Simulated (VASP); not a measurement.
# Ti2AlC (P6_3/mmc) in VASP: further runs

The runs below take Ti2AlC through single point, with PBEsol.

All numbers are computed with VASP 6.6.1; they aren't measurements. Logs are shortened: lines on timing, memory, paths and dates and some standing lists are left out, and cuts for length are marked.

### 1 The cell of the first run

Symmetry: P6_3/mmc, No. 194, hexagonal system. Conventional cell: a = 3.098 Å, b = 3.098 Å, c = 13.866 Å, α = 90.00°, β = 90.00°, γ = 120.00°. Within 2.8 Å of Ti (site symmetry 3m) lie 3 C at 2.13 Å. Within 4.0 Å of Al (site symmetry -6m2) lie 6 Ti at 2.91 Å and 6 Al at 3.10 Å and 6 C at 3.90 Å. C (site symmetry -3m) has 6 Ti at 2.13 Å within 2.8 Å.

### 2 Single point, PBEsol

The input, INCAR:

```
SYSTEM = Ti2AlC
ALGO = Normal
EDIFF = 1E-7
ENCUT = 520
GGA = PS
ISIF = 2
ISMEAR = 1
LASPH = .True.
LCHARG = .False.
LREAL = .False.
LWAVE = .False.
NBANDS = 41
NELM = 60
PREC = Accurate
SIGMA = 0.15
```

The input, KPOINTS:

```
k-points
0
Gamma
  10 10 2
  0 0 0
```

The input, POSCAR:

```
Ti2AlC
1.0
    3.0976825779      0.0000000000      0.0000000000
   -1.5488412889      2.6826717974      0.0000000000
    0.0000000000      0.0000000000     13.8660795300
Ti Al C
4 2 2
Direct
    0.3333333333      0.6666666667      0.0840131100
    0.6666666667      0.3333333333      0.5840131100
    0.6666666667      0.3333333333      0.9159868900
    0.3333333333      0.6666666667      0.4159868900
    0.3333333333      0.6666666667      0.7500000000
    0.6666666667      0.3333333333      0.2500000000
    0.0000000000      0.0000000000      0.0000000000
    0.0000000000      0.0000000000      0.5000000000
```

Potentials or basis: VASP PAW PBE potentials, release 64 (Ti_sv, Al, C).

Launch:

```bash
cat potpaw_PBE.64/Ti_sv/POTCAR potpaw_PBE.64/Al/POTCAR potpaw_PBE.64/C/POTCAR > POTCAR
mpirun -np 1 vasp_std > vasp.out
```

OUTCAR:

```text
SYSTEM = Ti2AlC
   EDIFF = 1E-7
   ENCUT = 520
   GGA = PS
   ISIF = 2
   ISMEAR = 1
   LASPH = .True.
   LREAL = .False.
   NELM = 60
   PREC = Accurate

 ion  position               nearest neighbor table
   1  0.333  0.667  0.084-   7 2.13   7 2.13   7 2.13   6 2.91   6 2.91   6 2.91
   2  0.667  0.333  0.584-   8 2.13   8 2.13   8 2.13   5 2.91   5 2.91   5 2.91
   3  0.667  0.333  0.916-   7 2.13   7 2.13   7 2.13   5 2.91   5 2.91   5 2.91
   4  0.333  0.667  0.416-   8 2.13   8 2.13   8 2.13   6 2.91   6 2.91   6 2.91
   5  0.333  0.667  0.750-   2 2.91   3 2.91   2 2.91   3 2.91   2 2.91   3 2.91
   6  0.667  0.333  0.250-   1 2.91   4 2.91   1 2.91   4 2.91   1 2.91   4 2.91
   7  0.000  0.000  0.000-   1 2.13   3 2.13   3 2.13   1 2.13   3 2.13   1 2.13
   8  0.000  0.000  0.500-   4 2.13   2 2.13   4 2.13   2 2.13   2 2.13   4 2.13

  LATTYP: Found a hexagonal cell.
 ALAT       =     3.0976825779
 C/A-ratio  =     4.4762751448

  Lattice vectors:

 A1 = (   3.0976825779,   0.0000000000,   0.0000000000)
 A2 = (  -1.5488412889,   2.6826717974,   0.0000000000)
 A3 = (   0.0000000000,   0.0000000000,  13.8660795300)

Analysis of symmetry for initial positions (statically):
=====================================================================
 Subroutine PRICEL returns:
 Original cell was already a primitive cell.

 Routine SETGRP: Setting up the symmetry group for a
 hexagonal supercell.

 Subroutine GETGRP returns: Found 24 space group operations
 (whereof 12 operations were pure point group operations)
 out of a pool of 24 trial point group operations.

The static configuration has the point symmetry D_3d.
 The point group associated with its full space group is D_6h.

Analysis of symmetry for dynamics (positions and initial velocities):
=====================================================================
 Subroutine PRICEL returns:
 Original cell was already a primitive cell.

 Routine SETGRP: Setting up the symmetry group for a
 hexagonal supercell.

 Subroutine GETGRP returns: Found 24 space group operations
 (whereof 12 operations were pure point group operations)
 out of a pool of 24 trial point group operations.

The dynamic configuration has the point symmetry D_3d.
 The point group associated with its full space group is D_6h.

 Subroutine INISYM returns: Found 24 space group operations
 (whereof 12 operations are pure point group operations),
 and found     1 'primitive' translations

[... 112 lines left out ...]
   ISIF   =      2    stress and relaxation
   ISYM   =      2    0-nonsym 1-usesym 2-fastsym
   POTIM  = 0.5000    time-step for ionic-motion
   TEBEG  =    0.0;   TEEND  =   0.0 temperature during run
   PSTRESS=    0.0 pullay stress
   NELECT =      62.0000    total number of electrons
   NUPDOWN=      -1.0000    fix difference up-down
   EMIN   =  10.00;   EMAX   =-10.00  energy-range for DOS
   EFERMI =   0.00;   METHOD = LEGACY
   ISMEAR =     1;   SIGMA  =   0.15  broadening in eV -4-tet -1-fermi 0-gaus
   EFERMI_NEDOS =   21; number of points for ismear=-14 and -15
   IALGO  =     38    algorithm
   IMIX   =      4    mixing-type and parameters
     AMIX     =   0.40;   BMIX     =  1.00
     AMIX_MAG =   1.60;   BMIX_MAG =  1.00
  volume/ion in A,a.u.               =      14.40        97.20
  Fermi-wavevector in a.u.,A,eV,Ry     =   1.331535  2.516237 24.122942  1.772986
  Thomas-Fermi vector in A             =   2.460539
   LORBIT       =      0    0 simple, 1 ext, 2 COOP (PROOUT), +10 PAW based schemes
   GGA     = PS    functional components
   LHFCALC =     F    Hartree Fock is set to
   AEXX    =    0.0000 exact exchange contribution
   IVDW    =     0    specifies the selected vdW correction
   LEPSILON=     F    determine dielectric tensor
   LRPA    =     F    only Hartree local field effects (RPA)
 non-spin polarized calculation
 Methfessel and Paxton  Order N= 1 SIGMA  =   0.15
  energy-cutoff  :      520.00
  volume of cell :      115.23
 maximum number of plane-waves:      3128
 NGX is ok and might be reduce to    24
   NGX = 11   NGY = 11   NGZ = 51

 number of electron      61.9999993 magnetization

 Free energy of the ion-electron system (eV)
  ---------------------------------------------------
  ext. energy  EPLUGINS =         0.00000000
  ---------------------------------------------------
  free energy    TOTEN  =       -66.69005175 eV

  energy without entropy =      -66.68861805  energy(sigma->0) =      -66.68957385

 E-fermi :   7.5829     XC(G=0): -11.3455

 val. band max:        7.5530239822   @ k =   0.2000  -0.0000   0.0000
 cond. band min:       7.5938680127   @ k =   0.2000   0.2000   0.0000
 fundamental gap:      0.0408440304
 Fermi energy:         7.5828832256

 k-point     1 :       0.0000    0.0000    0.0000
  band No.  band energies     occupation
      1     -48.8593      2.00000
      2     -48.8592      2.00000
      3     -48.7986      2.00000
      4     -48.7986      2.00000
      5     -25.4523      2.00000
      6     -25.4503      2.00000
[... 1045 lines left out ...]
     40      10.6028      0.00000
     41      10.8643      0.00000

 [... further k-points ...]

------------------------ aborting loop because EDIFF is reached ----------------------------------------

  FORCE on cell =-STRESS in cart. coord.  units (eV):
  Direction    XX          YY          ZZ          XY          YZ          ZX
  --------------------------------------------------------------------------------------
  -------------------------------------------------------------------------------------
  Total       -6.3027666     -6.3027666     -6.4774527     -0.0000000      0.0000000      0.0000000
  in kB      -87.6362256    -87.6362251    -90.0651323     -0.0000000      0.0000000      0.0000000
  external PRESSURE =     -88.4458610 kB  Pullay stress =       0.0000000 kB

 VOLUME and BASIS-vectors are now :
 -----------------------------------------------------------------------------
  energy-cutoff  :      520.00
  volume of cell :      115.23
      direct lattice vectors                 reciprocal lattice vectors
     3.097682578  0.000000000  0.000000000     0.322821973  0.186381353  0.000000000
    -1.548841289  2.682671797  0.000000000     0.000000000  0.372762707  0.000000000
     0.000000000  0.000000000 13.866079530     0.000000000  0.000000000  0.072118438

 POSITION                                       TOTAL-FORCE (eV/Angst)
 -----------------------------------------------------------------------------------
     -0.00000      1.78845      1.16493         0.000000      0.000000     -0.674488
      1.54884      0.89422      8.09797        -0.000000     -0.000000     -0.674488
      1.54884      0.89422     12.70115        -0.000000     -0.000000      0.674488
     -0.00000      1.78845      5.76811         0.000000      0.000000      0.674488
     -0.00000      1.78845     10.39956         0.000000      0.000000      0.000000
      1.54884      0.89422      3.46652         0.000000     -0.000000      0.000000
      0.00000      0.00000      0.00000         0.000000      0.000000      0.000000
      0.00000      0.00000      6.93304         0.000000      0.000000      0.000000
 -----------------------------------------------------------------------------------
    total drift:                               -0.000000      0.000000     -0.000000

  FREE ENERGIE OF THE ION-ELECTRON SYSTEM (eV)
  ---------------------------------------------------
  free  energy   TOTEN  =       -66.6900517543 eV

  energy  without entropy=      -66.6886180506  energy(sigma->0) =      -66.68957385
```

stdout:

```text
POSCAR found type information on POSCAR TiAlC
 POSCAR found :  3 types and       8 ions
 scaLAPACK will be used
 -----------------------------------------------------------------------------
|                                                                             |
|                                                                             |
|     You enforced a specific xc type in the INCAR file but a different       |
|     I HOPE YOU KNOW WHAT YOU ARE DOING!                                     |
|                                                                             |
 -----------------------------------------------------------------------------

 LDA part: xc-table for (Slater+PW92), standard interpolation
 POSCAR, INCAR and KPOINTS ok, starting setup
 FFT: planning ... GRIDC
 FFT: planning ... GRID_SOFT
 FFT: planning ... GRID
 WAVECAR not read
 entering main loop
```

Run time: 91 s. Hardware: 1 thread of Intel Xeon 6975P-C (Granite Rapids), shared host; peak memory 0.28 GiB.

What came out:

```yaml
Free_energy: -66.6901 eV
Pressure: -8.8 GPa
Largest_force: 0.674 eV/Å
Band_gap_on_the_k_mesh: zero (bands 31 and 32 overlap by 1.71 eV)
```

Forces on the atoms (eV/Å):
```
Ti   0.000  0.000 -0.674
Ti   0.000  0.000 -0.674
Ti   0.000  0.000  0.674
Ti   0.000  0.000  0.674
Al   0.000  0.000  0.000
Al   0.000  0.000  0.000
C    0.000  0.000  0.000
C    0.000  0.000  0.000
```

Stress tensor (GPa, compression positive):
```
-8.76  0.00  0.00
 0.00 -8.76  0.00
 0.00  0.00 -9.01
```

Caveat: the cell stands under tension; the PAW data sets were made with another functional, which shifts forces and pressure a little.

(Continued in part 2 of 2.)
